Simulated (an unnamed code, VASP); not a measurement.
## CsC8 (P6/mmm): VASP beside the unnamed code

Wanted: the spread between two codes on one cell, functional and k mesh. The cell is taken from a series of runs on this material, whose earlier steps may have relaxed, scaled, displaced or heated it; both programs get it as it stands.

Calculated with the unnamed code; plane waves, with VASP 6.6.1 beside it; PBE.

### Step 1. The structure

The structure is hexagonal, space group P6/mmm (No. 191). Conventional cell: a = 4.951 Å, b = 4.951 Å, c = 6.038 Å, α = 90.00°, β = 90.00°, γ = 120.00°. Nearest to Cs lie 12 C at 3.34 Å. Nearest to C lie 12 C at 1.43 to 2.86 Å and 2 Cs at 3.34 Å. C has 3 C at 1.43 Å nearest. Farther neighbours are not listed.

As a file:

```cif
data_structure
_symmetry_space_group_name_H-M 'P 1'
_symmetry_Int_Tables_number 1
_cell_length_a 4.9512
_cell_length_b 4.9512
_cell_length_c 6.0383
_cell_angle_alpha 90.000
_cell_angle_beta 90.000
_cell_angle_gamma 120.000
_cell_volume 128.19
loop_
_atom_site_label
_atom_site_type_symbol
_atom_site_fract_x
_atom_site_fract_y
_atom_site_fract_z
_atom_site_occupancy
Cs1 Cs 0.00000 0.00000 0.50000 1
C2 C 0.16647 0.33294 0.00000 1
C3 C 0.83353 0.16647 0.00000 1
C4 C 0.33294 0.16647 0.00000 1
C5 C 0.66706 0.83353 0.00000 1
C6 C 0.16647 0.83353 0.00000 1
C7 C 0.83353 0.66706 0.00000 1
C8 C 0.33333 0.66667 0.00000 1
C9 C 0.66667 0.33333 0.00000 1
```

### Step 2. The unnamed code: relaxation of cell and atoms, PBE

The unnamed code runs on its default PAW (the set named soft_2) files.

The relaxed volume is the usual yardstick between codes: in a stiff, nearly cubic crystal its relative difference is about their pressure difference at one cell divided by the bulk modulus.

File input.yaml:

```yaml
crystal:
  lattice:
    - [4.9511965, 0.0, 0.0]
    - [-2.4755982, 4.2878619, 0.0]
    - [0.0, 0.0, 6.0382792]
  atoms:
    - { symbol: Cs, position: [0.0, 0.0, 0.5] }
    - { symbol: C, position: [0.16647002, 0.33294003, 0.0] }
    - { symbol: C, position: [0.83352998, 0.16647002, 0.0] }
    - { symbol: C, position: [0.33294003, 0.16647002, 0.0] }
    - { symbol: C, position: [0.66705997, 0.83352998, 0.0] }
    - { symbol: C, position: [0.16647002, 0.83352998, 0.0] }
    - { symbol: C, position: [0.83352998, 0.66705997, 0.0] }
    - { symbol: C, position: [0.33333333, 0.66666667, 0.0] }
    - { symbol: C, position: [0.66666667, 0.33333333, 0.0] }
basis:
  ecutwfc: 420
  xc_grid: 2
hamiltonian:
  xc: pbe
kpoints:
  mp_grid: { grid: [9, 9, 7] }
scf:
  occupations: { method: fermi_dirac, width: 0.05 }
  max_iter: 150
output:
  forces: true
  stress: true
relax:
  f_tol: 0.01
  max_steps: 60
  cell: {}
checkpoint:
  write: "../pbe.run"
  compress: false
  write_wavefunctions: false
  write_every: 100000
```

On the command line:

```bash
$ dft run input.yaml --threads 1 --pin off --max-ram 2355MiB --backend cpu --events-out ev --progress --plain --runs-dir out
```

Numbers of over 12 decimals in the logs are rounded to 6 here.

Output:

```text
Engine: dft, x86_64-unknown-linux-gnu
Pseudopotentials: kind: paw
Pseudopotential: Cs, paw, valence charge 9, recommended cutoff 420 eV (normal), Cs.paw
Pseudopotential: C, paw, valence charge 4, recommended cutoff 420 eV (normal), C.paw
Functional definition: PBE
  parameter kappa = 0.804
  parameter beta = 0.066725
  exchange = pbe_x(kappa = kappa, mu = beta*pi^2/3)
  correlation = pbe_c(beta = beta)
Crystal: 9 atoms, lattice volume = 128.193 Å³
Basis set: ecut = 420 eV, 2511 PW (Γ), exchange–correlation on 72×72×90 points (8 copies of the dense FFT grid, shifted against one another)
Bands: 30, of which v1, the nominal top of the filled ones, is band 21 counted from 1 (20 counted from 0)
Symmetry: 24 space group operations
Space group: P6/mmm (ITA 191), of the structure as read, at distance tolerance 5.0e-5 Å
k-points: 48 of 567
Non-local potential: Cs, projectors of the file, l = 0: 3, l = 1: 2, l = 2: 2, l = 3: 2
Non-local potential: C, projectors of the file, l = 0: 2, l = 1: 2, l = 2: 1
PAW form: soft (Blöchl's): semilocal exchange-correlation on the pseudo side does not see the compensation charge
PAW one-centre angular grid: Cs, 194 points (default); XC on 64 Gauss nodes
PAW one-centre angular grid: C, 110 points (default); XC on 64 Gauss nodes
Initial density: superposition of atomic densities (neutral atoms: chi_scale 0, normalization atom), corrected by the library's trained network
Initial wavefunctions: pseudopotential atomic-orbital guess
Functional: x = pbe(κ = 0.804, μ = 0.219515), c = pbe(β = 0.066725)
SCF iter   1: F=—  HF=-7678.787962 eV  |F-HF|=—  |Δ(HF+E_count)|=         —  Δρ=3.36e-3  dr2=4.02e-2  ethr=1.77e-3  ⟨swp⟩=8.0  Hψ=8116  notcnv=0  defer=15
preconditioner: auto → LDOS  [metal: Δε(μ)=0.055 eV  Ē_g=13.621 eV  σ=0.050 eV  W_gap=0.26  n_scr=22 (ndim 8)  ℏωp=20.5 eV  f_vac=0.150  D(μ)=1.92/eV (n_scr^D=8)  β→1.0]
SCF iter   2: F=—  HF=-7678.782203 eV  |F-HF|=—  |Δ(HF+E_count)|=   5.76e-3  Δρ=1.11e-3  dr2=1.71e-3  ethr=9.80e-5  ⟨swp⟩=2.5  Hψ=2860  notcnv=0  defer=92
SCF iter   3: F=—  HF=-7678.782147 eV  |F-HF|=—  |Δ(HF+E_count)|=   5.59e-5  Δρ=4.21e-4  dr2=5.82e-4  ethr=4.16e-6  ⟨swp⟩=2.0  Hψ=2307  notcnv=0  defer=92
SCF iter   4: F=—  HF=-7678.782058 eV  |F-HF|=—  |Δ(HF+E_count)|=   8.89e-5  Δρ=7.95e-5  dr2=2.03e-5  ethr=1.42e-6  ⟨swp⟩=2.0  Hψ=2130  notcnv=0  defer=92
SCF iter   5: F=—  HF=-7678.782056 eV  |F-HF|=—  |Δ(HF+E_count)|=   2.45e-6  Δρ=1.93e-5  dr2=5.39e-7  ethr=4.94e-8  ⟨swp⟩=2.0  Hψ=2134  notcnv=0  defer=92
SCF iter   6: F=-7678.782056 eV  HF=-7678.782056 eV  |F-HF|=4.87e-10  |Δ(HF+E_count)|=   3.89e-7  Δρ=4.03e-6  dr2=1.83e-8  ethr=2.44e-10  ⟨swp⟩=5.3  Hψ=5545  notcnv=0
SCF 1 converged in 6 iterations: F = -7678.782056 eV  dr2 = 1.83e-8
  greatest PAW one-centre occupation: 0.925 electrons in one spin orbital (limit 2), on the Cs atom at site 0 (counted from 0), in its partial waves of l = 0
relax step   1: F+E_penalty+E_count = -7678.78205625 eV  Δ(F+E_penalty+E_count) = +0.000e0 eV  max|allowed force component| = 6.110e-2 eV/Å  Δτ_max = 0.0000 Å  P = +2.048 GPa  Ω = 128.193 Å³  (6 SCF iters, dr2 threshold 1.00e-7 eV, accepted)
[...]
relax step   2: F+E_penalty+E_count = -7678.78935567 eV  Δ(F+E_penalty+E_count) = -7.299e-3 eV  max|allowed force component| = 2.572e-2 eV/Å  Δτ_max = 0.0004 Å  P = +0.548 GPa  Ω = 130.609 Å³  energy of the carried Pulay correction = -4.505e-3 eV  (5 SCF iters, dr2 threshold 9.00e-7 eV, accepted)
[...]
relax step   3: F+E_penalty+E_count = -7678.78937021 eV  Δ(F+E_penalty+E_count) = -1.454e-5 eV  max|allowed force component| = 2.257e-3 eV/Å  Δτ_max = 0.0003 Å  P = +0.024 GPa  Ω = 131.046 Å³  energy of the carried Pulay correction = -5.312e-3 eV  (4 SCF iters, dr2 threshold 9.00e-7 eV, accepted)
[...]
relax step   4: F+E_penalty+E_count = -7678.79579785 eV  Δ(F+E_penalty+E_count) = -6.428e-3 eV  max|allowed force component| = 2.575e-3 eV/Å  Δτ_max = 0.0000 Å  P = +0.094 GPa  Ω = 131.046 Å³  stress off target by 1.34e-1 GPa  SCF on the basis re-selected at this cell (its energy is not comparable with the rows above)  (5 SCF iters)
[...]
relax step   5: F+E_penalty+E_count = -7678.79523408 eV  Δ(F+E_penalty+E_count) = +5.638e-4 eV  max|allowed force component| = 1.163e-4 eV/Å  Δτ_max = 0.0000 Å  P = +0.008 GPa  Ω = 131.408 Å³  energy of the carried Pulay correction = -7.410e-4 eV  (5 SCF iters, dr2 threshold 4.46e-8 eV, accepted)
[...]
relax step   6: F+E_penalty+E_count = -7678.79595746 eV  Δ(F+E_penalty+E_count) = -7.234e-4 eV  max|allowed force component| = 7.374e-5 eV/Å  Δτ_max = 0.0000 Å  P = +0.012 GPa  Ω = 131.408 Å³  stress off target by 4.11e-2 GPa  SCF on the basis re-selected at this cell (its energy is not comparable with the rows above)  (5 SCF iters)
basis re-selected at this cell: Δ(F+E_penalty+E_count) = -7.234e-4 eV, ΔP = +0.004 GPa vs the last step (what re-selecting the basis moved, of the pressure what is left beyond the Pulay correction that the steps carried, after the strain that the cell walked since its last selection, with what the two solves' SCF thresholds leave and, on support functions, any second-order correction that the steps lacked; it is no m [...]
SCF converged after 5 iterations
Free energy (F): -7678.795957 eV
Harris-Foulkes:  -7678.795957 eV  (|F-HF|=5.46e-12)
Internal energy: -7678.779745 eV  (E = F + TS)
E sigma→0 (E₀):  -7678.787851 eV
Entropy (-TS):   -0.016213 eV (-1.801 meV/atom)
Fermi energy:    7.355772 eV
--- Per-component energies (eV) ---
  E_band       = -137.935445
  E_kinetic    = 871.909710
  E_local      = -2454.437662  (includes V_loc(G=0)·N_el)
  E_nonlocal   = 247.052579
  E_hartree    = 938.212816
  E_xc         = -559.775457
  E_vxc        = -603.990787  (∫ρ·V_xc dr)
  E_paw        = -5861.242374  (= ΣΔE_a)
  E_vpaw       = -74.895117  (= ΣTr[D̂ρ^β])
  E_aug_tail   = 0.000057  (compensation charges beyond the density's cutoff)
  E_ewald      = -860.499412
  E_smearing   = -0.016213  (= −TS)
  E_closure    = 0.000000  (closes the sum)
  Σ components = -7678.795957   (vs F -7678.795957, Δ=0.00e0)
--- Forces (eV/Å), atoms counted from 1 ---
  atom   1  Cs     0.00000000    -0.00000000     0.00000000
  atom   2  C      0.00000000     0.00007374    -0.00000000
  atom   3  C     -0.00006386     0.00003687     0.00000000
  atom   4  C      0.00006386     0.00003687     0.00000000
  atom   5  C     -0.00006386    -0.00003687    -0.00000000
  atom   6  C      0.00006386    -0.00003687    -0.00000000
  atom   7  C     -0.00000000    -0.00007374     0.00000000
  atom   8  C     -0.00000000     0.00000000     0.00000000
  atom   9  C      0.00000000    -0.00000000    -0.00000000
  max |Σ_I F_I| component: 3.70e-17 eV/Å
--- Stress (GPa, compression-positive) ---
       -0.001920       0.000000       0.000000
        0.000000      -0.001920      -0.000000
        0.000000      -0.000000       0.041068
  P = ⅓ Tr σ = 0.0124 GPa (0.124 kbar)
--- Relaxed structure (4 steps of the walk, 4 accepted, 2 SCFs on fresh bases) ---
  F+E_penalty+E_count = -7678.79595746 eV   max|allowed force component| = 7.374e-5 eV/Å   (the final SCF, on the basis selected at the relaxed cell)
  cell:  # Å, volume = 131.4079 Å³
    - [4.970467, -2.8979869705588355e-8, 0]
    - [-2.485234, 4.304551, 0]
    - [0, 0.0, 6.141810]
  atoms:
    - { symbol: Cs, position: [0, 0, 0.5] }
    - { symbol: C, position: [0.166563, 0.333126, 0] }
    - { symbol: C, position: [0.833437, 0.166563, 0.0] }
    - { symbol: C, position: [0.333126, 0.166563, 0] }
    - { symbol: C, position: [0.666874, 0.833437, 0] }
    - { symbol: C, position: [0.166563, 0.833437, 0] }
    - { symbol: C, position: [0.833437, 0.666874, 0] }
    - { symbol: C, position: [0.333333, 0.666667, 0] }
    - { symbol: C, position: [0.666667, 0.333333, 0] }
```

It took 39 s on 1 thread of Intel Xeon Platinum 8488C (Sapphire Rapids), shared host; peak memory 0.54 GiB.

In the SCF lines HF is the Harris–Foulkes energy and dr2 the Hartree energy of the density residual, in eV; the loop may stop once dr2 is under the threshold and the program's other checks hold. Hψ counts applications of the Hamiltonian.

[end of part 1 of 2]

[Lines on the potential files, build, host, timing and source positions are cut from VASP's logs without a mark.]

[Logs are printed without paths, hosts, clocks, repeated set-up lines and the standing remarks that a program may print on its own settings, such as how far it seeks lower states.]

[Hosts, paths, dates, database ids (printed as entryN), source tags and the programs' standing remarks are cut or masked in the printed files.]

[VASP runs that did not converge can be left out without a line of their own.]
